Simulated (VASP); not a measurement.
Energy against volume of Sn (diamond). Level of theory: PBE GGA, VASP's PBE PAW potentials (set 64) (plane waves; VASP).

```tsv
V (Å³/atom)	E (eV/atom)
34.613	-3.82828
35.718	-3.84102
36.823	-3.84511
37.927	-3.84189
39.032	-3.83243
```

### Question
Fit a third-order Birch-Murnaghan equation of state.

### Answer

```json
{
 "volume_per_atom": "36.86 Å^3/atom",
 "bulk_modulus": "35.2 GPa",
 "pressure_derivative_of_the_bulk_modulus": "4.43",
 "lattice_constant_a": "6.656 Å"
}
```

Measured: bulk modulus 42.8 GPa at 0 K (computed value off by -17.8 %), as given by Daniel Mejia-Rodriguez et al., Physical Review B (2018), arXiv:1807.09216 [0 K value with the zero-point phonon effect removed]; a 6.477 Å at 0 K (computed value off by +2.8 %), as given by Daniel Mejia-Rodriguez et al., Physical Review B (2018), arXiv:1807.09216 [static lattice: zero-point anharmonic expansion removed].

The compound is Sn in the diamond structure, grey tin, stable below 13 °C. It was relaxed first, which changed the volume by +8 %.
